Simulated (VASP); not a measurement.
NiHg: equation of state with PBE

Crystal: NiHg.

```
CELL_PARAMETERS angstrom
2.98399 0.00000 0.00000
0.00000 2.98399 0.00000
0.00000 0.00000 3.14000
ATOMIC_POSITIONS crystal
Hg 0.00000 0.00000 0.00000
Ni 0.50000 0.50000 0.50000
```

| Quantity | Value |
| --- | --- |
| Program | VASP 6.6.1 |
| Task | equation of state |
| Functional | PBE |
| Potentials or basis | VASP PAW PBE potentials, release 64 (Hg, Ni) |
| Cutoff | 520 eV |
| k mesh | 9 × 9 × 9 |
| Occupations | fermi-dirac, width 0.05 eV |
| Spin | collinear spin, ferromagnetic start |
| Starting moments | [0.0, 1.0] μB |
| Further INCAR settings | ALGO = Normal; EDIFF = 1e-07; NBANDS = 22 |

- Equilibrium volume: 15.75 Å³/atom (rough: see the caveat)
- Bulk modulus at fixed shape and positions: 121 GPa (rough)

Energy against volume, from the lowest point:
```csv
volume (Å³/atom),energy (meV/atom)
13.141,218.25
13.420,160.65
13.700,112.86
13.980,73.80
14.259,42.52
14.539,18.17
14.818,0.00
```

All runs of the series together: 16 min on 1 thread of AMD EPYC 7R43 64-Core Processor (Zen 3), on a shared host.

Caveat: the minimum lies near or beyond the end of the volumes run; the cell was scaled at fixed shape and fractional positions, which overstates the stiffness of a crystal with free parameters, most of all of layers and chains. Spin-orbit coupling is left out, which matters for the levels of Hg.
